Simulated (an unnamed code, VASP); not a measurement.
# Cross-check of Ba2CuP2O8 between VASP and the unnamed code

Aim: how closely do two programs agree when they are given the same cell, functional and k mesh?

Calculated with the unnamed code; plane waves, with VASP 6.6.1 beside it; single point at PBE, DFT+U.

### 1. The starting structure

The structure is monoclinic, space group C2/m (No. 12). Conventional cell: a = 12.235 Å, b = 5.143 Å, c = 6.916 Å, α = 90.00°, β = 105.70°, γ = 90.00°. Nearest to Ba lie 9 O at 2.64 to 3.01 Å. Cu has 4 O at 1.94 Å nearest. Nearest to P lie 4 O at 1.51 to 1.56 Å. Nearest to O lie 1 P at 1.56 Å and 1 Cu at 1.94 Å and 2 Ba at 2.88 to 2.93 Å. Nearest to O lie 1 P at 1.54 Å and 3 Ba at 2.78 to 3.01 Å. O has 1 P at 1.51 Å and 2 Ba at 2.64 to 2.74 Å nearest. Farther neighbours and most contacts between anions are not listed.

### 2. The unnamed code: single point, PBE, DFT+U

The unnamed code runs on its default PAW (the set named soft_2) files.

A single point gives forces, pressure and levels at one fixed geometry, so differences don't come from the geometry; what else differs is listed under the comparison.

input.yaml reads:

```yaml
crystal:
  lattice:
    - [6.1174097331, -2.57168958, 0.0]
    - [6.1174097331, 2.57168958, 0.0]
    - [-1.8716624189, 0.0, 6.6578749769]
  atoms:
    - { symbol: Ba, position: [0.82641203, 0.82641203, 0.78484701] }
    - { symbol: Ba, position: [0.17358797, 0.17358797, 0.21515299] }
    - { symbol: Cu, position: [0.5, 0.5, 0.5], spin: 1.0 }
    - { symbol: P, position: [0.86726786, 0.86726786, 0.298611] }
    - { symbol: P, position: [0.13273214, 0.13273214, 0.701389] }
    - { symbol: O, position: [0.8775571, 0.36483697, 0.56313542] }
    - { symbol: O, position: [0.63516303, 0.1224429, 0.43686458] }
    - { symbol: O, position: [0.1224429, 0.63516303, 0.43686458] }
    - { symbol: O, position: [0.36483697, 0.8775571, 0.56313542] }
    - { symbol: O, position: [0.7457155, 0.7457155, 0.15946237] }
    - { symbol: O, position: [0.04685863, 0.04685863, 0.8229368] }
    - { symbol: O, position: [0.95314137, 0.95314137, 0.1770632] }
    - { symbol: O, position: [0.2542845, 0.2542845, 0.84053763] }
hamiltonian:
  xc: pbe
  pseudopotentials: { kind: paw }
  hubbard: { sites: [{ species: Cu, l: d, u_eff: 6.0 }] }
magnetization:
  spin_polarized: true
kpoints:
  mp_grid: { grid: [6, 6, 4] }
scf:
  occupations: { method: fermi_dirac, width: 0.02 }
  n_extra_bands: 9
output:
  forces: true
  stress: true
  eigenvalues: true
  write_density: true
  write_potential: true
  elf: true
  volumetric_format: npy
```

The run is started by

```
$ dft run input.yaml --threads 4 --pin off --max-ram 9216MiB --backend cpu --events-out ev --progress --plain --runs-dir out
```

Numbers of over 12 decimals in the logs are rounded to 6 here.

Output:

```text
Warning: the band count 58 (scf.n_extra_bands) hosts the net moment |M| = 1.0000 μB (N_el = 97) but caps the reachable moment at 2·n_bands − N_el = 19.0000 μB, below the 62 bands that the automatic rule leaves for it — a moment growing past the seed, or the majority channel's smearing tail, pins there with fewer empty majority states than that count leaves; raise or omit scf.n_extra_bands unless the cap is intended
Ba: projections on atomic orbitals take those of the free atom [Kr 4d10] 5s2 5p6 6s2, of charge +0.00 (hamiltonian.pseudopotentials.projection_atoms); the dataset's partial waves leave at most 9.7e-6 of an orbital's norm unspanned inside its sphere
Cu: projections on atomic orbitals take those of the free atom [Ne] 3s2 3p6 3d10 4s1, of charge +0.00 (hamiltonian.pseudopotentials.projection_atoms); the dataset's partial waves leave at most 2.0e-6 of an orbital's norm unspanned inside its sphere
P: projections on atomic orbitals take those of the free atom [Ne] 3s2 3p3, of charge +0.00 (hamiltonian.pseudopotentials.projection_atoms); the dataset's partial waves leave at most 1.0e-7 of an orbital's norm unspanned inside its sphere
O: projections on atomic orbitals take those of the free atom [He] 2s2 2p4, of charge +0.00 (hamiltonian.pseudopotentials.projection_atoms); the dataset's partial waves leave at most 1.9e-8 of an orbital's norm unspanned inside its sphere
scf.n_extra_bands = 9 over 49 filled bands (N_el = 97.0): the run solves 58 bands
Engine: dft, x86_64-unknown-linux-gnu
Pseudopotentials: kind: paw
Pseudopotential: Ba, paw, valence charge 10, recommended cutoff 420 eV (normal), Ba.paw
Pseudopotential: Cu, paw, valence charge 19, recommended cutoff 420 eV (normal), Cu.paw
Pseudopotential: P, paw, valence charge 5, recommended cutoff 420 eV (normal), P.paw
Pseudopotential: O, paw, valence charge 6, recommended cutoff 420 eV (normal), O.paw
Functional definition: PBE
  parameter kappa = 0.804
  parameter beta = 0.066725
  exchange = pbe_x(kappa = kappa, mu = beta*pi^2/3)
  correlation = pbe_c(beta = beta)
Crystal: 13 atoms, lattice volume = 209.484 Å³
Basis set: ecut = 420 eV, 4103 PW (Γ), exchange–correlation on 90×90×96 points (8 copies of the dense FFT grid, shifted against one another)
Bands: 58, of which v1, the nominal top of the filled ones, is band 49 counted from 1 (48 counted from 0)
Symmetry: 4 space group operations
Space group: C2/m (ITA 12), of the structure as read, at distance tolerance 5.9e-5 Å
Magnetic group: BNS 12.58 (UNI 65), of the structure as read, at distance tolerance 5.9e-5 Å
k-points: 47 of 144
Non-local potential: Ba, projectors of the file, l = 0: 3, l = 1: 2, l = 2: 2, l = 3: 2
Non-local potential: Cu, projectors of the file, l = 0: 3, l = 1: 2, l = 2: 3, l = 3: 1
Non-local potential: P, projectors of the file, l = 0: 2, l = 1: 2, l = 2: 2
Non-local potential: O, projectors of the file, l = 0: 2, l = 1: 2, l = 2: 1
PAW form: soft (Blöchl's): semilocal exchange-correlation on the pseudo side does not see the compensation charge
PAW one-centre angular grid: Ba, 194 points (default); XC on 64 Gauss nodes
PAW one-centre angular grid: Cu, 590 points (default); XC on 64 Gauss nodes
PAW one-centre angular grid: P, 110 points (default); XC on 64 Gauss nodes
PAW one-centre angular grid: O, 110 points (default); XC on 64 Gauss nodes
Initial density: superposition of atomic densities (chi_scale 0.1, normalization cell, long waves kept (reshape's long-wave potential 0.05 eV rms))
Starting moments: Σ|m| = 1 μB on 1 of 13 sites
Initial wavefunctions: pseudopotential atomic-orbital guess
Functional: x = pbe(κ = 0.804, μ = 0.219515), c = pbe(β = 0.066725)
SCF iter   1: F=—  HF=-24589.651683 eV  |F-HF|=—  |Δ(HF+E_count)|=         —  Δρ=5.25e-2 (↑3.16e-2 ↓5.25e-2)  dr2=1.42e1  dr2_m=1.27e0  M=0.492 μB ∫|m|=0.527 μB  β_m=0.30  ethr=3.10e-3  ⟨swp⟩=14.5  Hψ=32695  notcnv=0
preconditioner: auto → Kerker (q_TF=auto, 2.400 Å⁻¹)  [metal: Δε(μ)=0.005 eV  Ē_g=12.977 eV  σ=0.020 eV  W_gap=0.06  n_scr=40 (ndim 8)  ℏωp=23.7 eV  f_vac=0.062  D(μ)=3.31/eV (n_scr^D=16)]
spin=Collinear: Kerker preconditioning applied to the charge; magnetization (m = ρ↑ − ρ↓) channel mixes plain (no charge-response kernel on spin).
SCF iter   2: F=—  HF=-24587.971978 eV  |F-HF|=—  |Δ(HF+E_count)|=    1.68e0  Δρ=2.56e-2 (↑2.49e-2 ↓2.56e-2)  dr2=7.88e0  dr2_m=2.01e-1  M=0.882 μB ∫|m|=0.926 μB  β_m=0.30  ethr=3.10e-3  ⟨swp⟩=3.7  Hψ=10427  notcnv=0  defer=264
SCF iter   3: F=—  HF=-24586.742722 eV  |F-HF|=—  |Δ(HF+E_count)|=    1.23e0  Δρ=1.56e-2 (↑1.35e-2 ↓1.56e-2)  dr2=3.28e0  dr2_m=7.79e-2  M=1.000 μB ∫|m|=1.047 μB  β_m=0.30  ethr=3.10e-3  ⟨swp⟩=4.9  Hψ=10300  notcnv=0  defer=257
SCF iter   4: F=—  HF=-24586.088476 eV  |F-HF|=—  |Δ(HF+E_count)|=   6.54e-1  Δρ=9.52e-3 (↑8.05e-3 ↓9.52e-3)  dr2=1.08e0  dr2_m=4.04e-2  M=1.000 μB ∫|m|=1.061 μB  β_m=1.00  ethr=3.10e-3  ⟨swp⟩=5.6  Hψ=11636  notcnv=0  defer=260
SCF iter   5: F=—  HF=-24585.982231 eV  |F-HF|=—  |Δ(HF+E_count)|=   1.06e-1  Δρ=6.54e-3 (↑5.19e-3 ↓6.54e-3)  dr2=4.90e-1  dr2_m=4.73e-3  M=1.000 μB ∫|m|=1.090 μB  β_m=1.00  ethr=1.11e-3  ⟨swp⟩=6.0  Hψ=12221  notcnv=0  defer=253
[...]
SCF iter  10: F=—  HF=-24586.089929 eV  |F-HF|=—  |Δ(HF+E_count)|=   1.94e-2  Δρ=2.12e-3 (↑8.71e-4 ↓2.12e-3)  dr2=1.43e-2  dr2_m=8.35e-4  M=1.000 μB ∫|m|=1.089 μB  β_m=1.00  ethr=1.16e-5  ⟨swp⟩=3.3  Hψ=10655  notcnv=0  defer=253
[...]
spin-set hold released at iteration 12 (site moments contracting): the magnetisation degrees of freedom join the quasi-Newton model from the next iteration; the mixer history was flushed
SCF iter  13: F=—  HF=-24586.100809 eV  |F-HF|=—  |Δ(HF+E_count)|=   2.43e-3  Δρ=2.95e-4 (↑2.09e-4 ↓2.95e-4)  dr2=5.49e-4  dr2_m=5.11e-5  M=1.000 μB ∫|m|=1.086 μB  β_m=0.51  ethr=2.37e-6  ⟨swp⟩=2.2  Hψ=11081  notcnv=0  defer=253
SCF iter  14: F=—  HF=-24586.103938 eV  |F-HF|=—  |Δ(HF+E_count)|=   3.13e-3  Δρ=5.48e-4 (↑2.54e-4 ↓5.48e-4)  dr2=7.34e-4  dr2_m=2.50e-4  M=1.000 μB ∫|m|=1.086 μB  β_m=0.51  ethr=5.66e-7  ⟨swp⟩=2.0  Hψ=9612  notcnv=0  defer=253
SCF iter  15: F=—  HF=-24586.106135 eV  |F-HF|=—  |Δ(HF+E_count)|=   2.20e-3  Δρ=6.85e-4 (↑1.28e-4 ↓6.85e-4)  dr2=1.30e-3  dr2_m=2.06e-4  M=1.000 μB ∫|m|=1.085 μB  β_m=0.73  ethr=5.66e-7  ⟨swp⟩=2.0  Hψ=8998  notcnv=0  defer=253
SCF iter  16: F=—  HF=-24586.106190 eV  |F-HF|=—  |Δ(HF+E_count)|=   5.40e-5  Δρ=1.02e-4 (↑8.60e-5 ↓1.02e-4)  dr2=1.49e-4  dr2_m=3.83e-7  M=1.000 μB ∫|m|=1.084 μB  β_m=0.72  ethr=5.66e-7  ⟨swp⟩=3.1  Hψ=10167  notcnv=0  defer=253
SCF iter  17: F=—  HF=-24586.106175 eV  |F-HF|=—  |Δ(HF+E_count)|=   1.47e-5  Δρ=8.05e-5 (↑4.44e-5 ↓8.05e-5)  dr2=4.33e-5  dr2_m=2.67e-6  M=1.000 μB ∫|m|=1.084 μB  β_m=0.86  ethr=1.54e-7  ⟨swp⟩=2.0  Hψ=9707  notcnv=0  defer=253
SCF iter  18: F=—  HF=-24586.106188 eV  |F-HF|=—  |Δ(HF+E_count)|=   1.30e-5  Δρ=3.66e-5 (↑2.06e-5 ↓3.66e-5)  dr2=9.83e-6  dr2_m=3.04e-7  M=1.000 μB ∫|m|=1.084 μB  β_m=0.89  ethr=4.46e-8  ⟨swp⟩=2.0  Hψ=7717  notcnv=0  defer=253
SCF iter  19: F=—  HF=-24586.106188 eV  |F-HF|=—  |Δ(HF+E_count)|=   2.50e-8  Δρ=2.06e-5 (↑1.20e-5 ↓2.06e-5)  dr2=3.25e-6  dr2_m=1.10e-7  M=1.000 μB ∫|m|=1.084 μB  β_m=0.95  ethr=1.01e-8  ⟨swp⟩=2.0  Hψ=9945  notcnv=0  defer=253
SCF iter  20: F=—  HF=-24586.106188 eV  |F-HF|=—  |Δ(HF+E_count)|=   3.98e-7  Δρ=1.55e-5 (↑1.10e-5 ↓1.55e-5)  dr2=1.69e-6  dr2_m=4.31e-8  M=1.000 μB ∫|m|=1.084 μB  β_m=0.91  ethr=3.35e-9  ⟨swp⟩=2.0  Hψ=9054  notcnv=0  defer=253
SCF iter  21: F=—  HF=-24586.106188 eV  |F-HF|=—  |Δ(HF+E_count)|=   7.93e-8  Δρ=6.16e-6 (↑2.66e-6 ↓6.16e-6)  dr2=2.53e-7  dr2_m=1.01e-8  M=1.000 μB ∫|m|=1.084 μB  β_m=0.96  ethr=1.74e-9  ⟨swp⟩=2.0  Hψ=8506  notcnv=0  defer=253
SCF iter  22: F=-24586.106188 eV  HF=-24586.106188 eV  |F-HF|=2.21e-8  |Δ(HF+E_count)|=   1.40e-9  Δρ=1.90e-6 (↑1.46e-6 ↓1.90e-6)  dr2=4.83e-8  dr2_m=2.51e-10  M=1.000 μB ∫|m|=1.084 μB  ethr=1.03e-10  ⟨swp⟩=26.3  Hψ=59001  notcnv=0
SCF 1 converged in 22 iterations: F = -24586.106188 eV  dr2 = 4.83e-8
  greatest PAW one-centre occupation: 1.000 electrons in one spin orbital (limit 2), on the Cu atom at site 2 (counted from 0), in its partial waves of l = 0
SCF converged after 22 iterations
Magnetization: 1.0000 μB (49.0000 up, 48.0000 down)
Absolute magnetization: 1.0689 μB (∫|ρ↑−ρ↓|, with the PAW one-centre terms)
Spin contamination: 0.0009 ħ² per cell (⟨S²⟩ above its minimum at these occupations)
Per-site moments (μB) at R_I (Å): [(0.000265663, 1.088196), (0.000265663, 1.088196), (0.674280, 0.801734), (0.00153501, 0.624026), (0.00153501, 0.624026), (0.055497, 0.643216), (0.055497, 0.643216), (0.055497, 0.643216), (0.055497, 0.643216), (0.013760, 0.634117), (0.000531917, 0.624026), (0.000531917, 0.624026), (0.013760, 0.634117)]
Free energy (F): -24586.106188 eV
Harris-Foulkes:  -24586.106188 eV  (|F-HF|=2.21e-8)
Internal energy: -24586.106188 eV  (E = F + TS)
E sigma→0 (E₀):  -24586.106188 eV
Fermi energy:    6.046503 eV
--- Per-component energies (eV) ---
  E_band       = -836.135902
  E_kinetic    = 2215.293353
  E_local      = -11752.347113  (includes V_loc(G=0)·N_el)
  E_nonlocal   = 948.053776
  E_hartree    = 4937.151235
  E_xc         = -1148.776544
  E_vxc        = -1274.046704  (∫ρ·V_xc dr)
  E_hubbard    = 0.858282  (on-site DFT+U / exact-exchange correction)
  E_vhub       = -26.199873  (the Hubbard potential's part of the band-sum identity)
  E_paw        = -14517.490223  (= ΣΔE_a)
  E_vpaw       = -821.195899  (= ΣTr[D̂ρ^β])
  E_aug_tail   = 0.020274  (compensation charges beyond the density's cutoff)
  E_ewald      = -5268.869226
  E_smearing   = -0.000000  (= −TS)
  E_closure    = 0.000000  (closes the sum)
  Σ components = -24586.106188   (vs F -24586.106188, Δ=0.00e0)
--- Forces (eV/Å), atoms counted from 1 ---
  atom   1  Ba     0.02637250     0.00000000     0.03877510
  atom   2  Ba    -0.02637250     0.00000000    -0.03877510
  atom   3  Cu     0.00000000     0.00000000     0.00000000
  atom   4  P      0.04471535     0.00000000     0.06637761
  atom   5  P     -0.04471535     0.00000000    -0.06637761
  atom   6  O      0.32567777     0.38437554    -0.34986883
  atom   7  O     -0.32567777     0.38437554     0.34986883
  atom   8  O     -0.32567777    -0.38437554     0.34986883
  atom   9  O      0.32567777    -0.38437554    -0.34986883
  atom  10  O     -0.65042147     0.00000000    -0.45631812
  atom  11  O     -0.77760716     0.00000000     0.55049779
  atom  12  O      0.77760716     0.00000000    -0.55049779
  atom  13  O      0.65042147     0.00000000     0.45631812
  max |Σ_I F_I| component: 1.11e-16 eV/Å
--- Stress (GPa, compression-positive) ---
        4.225422       0.000000       0.049714
        0.000000       3.950408       0.000000
        0.049703       0.000000       3.435262
  P = ⅓ Tr σ = 3.8704 GPa (38.704 kbar)
--- Band table (eV; the first three rows and the last of 94) ---
  k-point 0 ↑: bands = [... 45 lower, 4.4938, 4.5725, 4.7829, 5.0583, 9.5730, 11.0144, 12.0206, 12.4383, ... 5 higher]
  k-point 1 ↑: bands = [... 45 lower, 4.5178, 4.5333, 4.8843, 5.0330, 9.9010, 10.9248, 11.8386, 12.3183, ... 5 higher]
  k-point 2 ↑: bands = [... 45 lower, 4.5150, 4.5508, 4.9328, 5.0255, 10.4188, 10.6689, 11.7197, 12.1467, ... 5 higher]
  k-point 46 ↓: bands = [... 45 lower, 4.7562, 4.7631, 4.7753, 7.4138, 10.4857, 11.0287, 11.8822, 12.4782, ... 5 higher]
Occupation matrices written to <dir>
```

Elapsed: 45 s, on 4 threads of AMD EPYC 7B13 (Zen 3), shared host; peak memory 1.5 GiB.

The run ends at a pressure of 3.87 GPa, with forces up to 0.95 eV/Å.

[end of part 1 of 2]

[Lines on the potential files, build, host, timing and source positions are cut from VASP's logs without a mark.]

[Logs are printed without paths, hosts, clocks, repeated set-up lines and the standing remarks that a program may print on its own settings, such as how far it seeks lower states.]

[Hosts, paths, dates, database ids (printed as entryN), source tags and the programs' standing remarks are cut or masked in the printed files.]
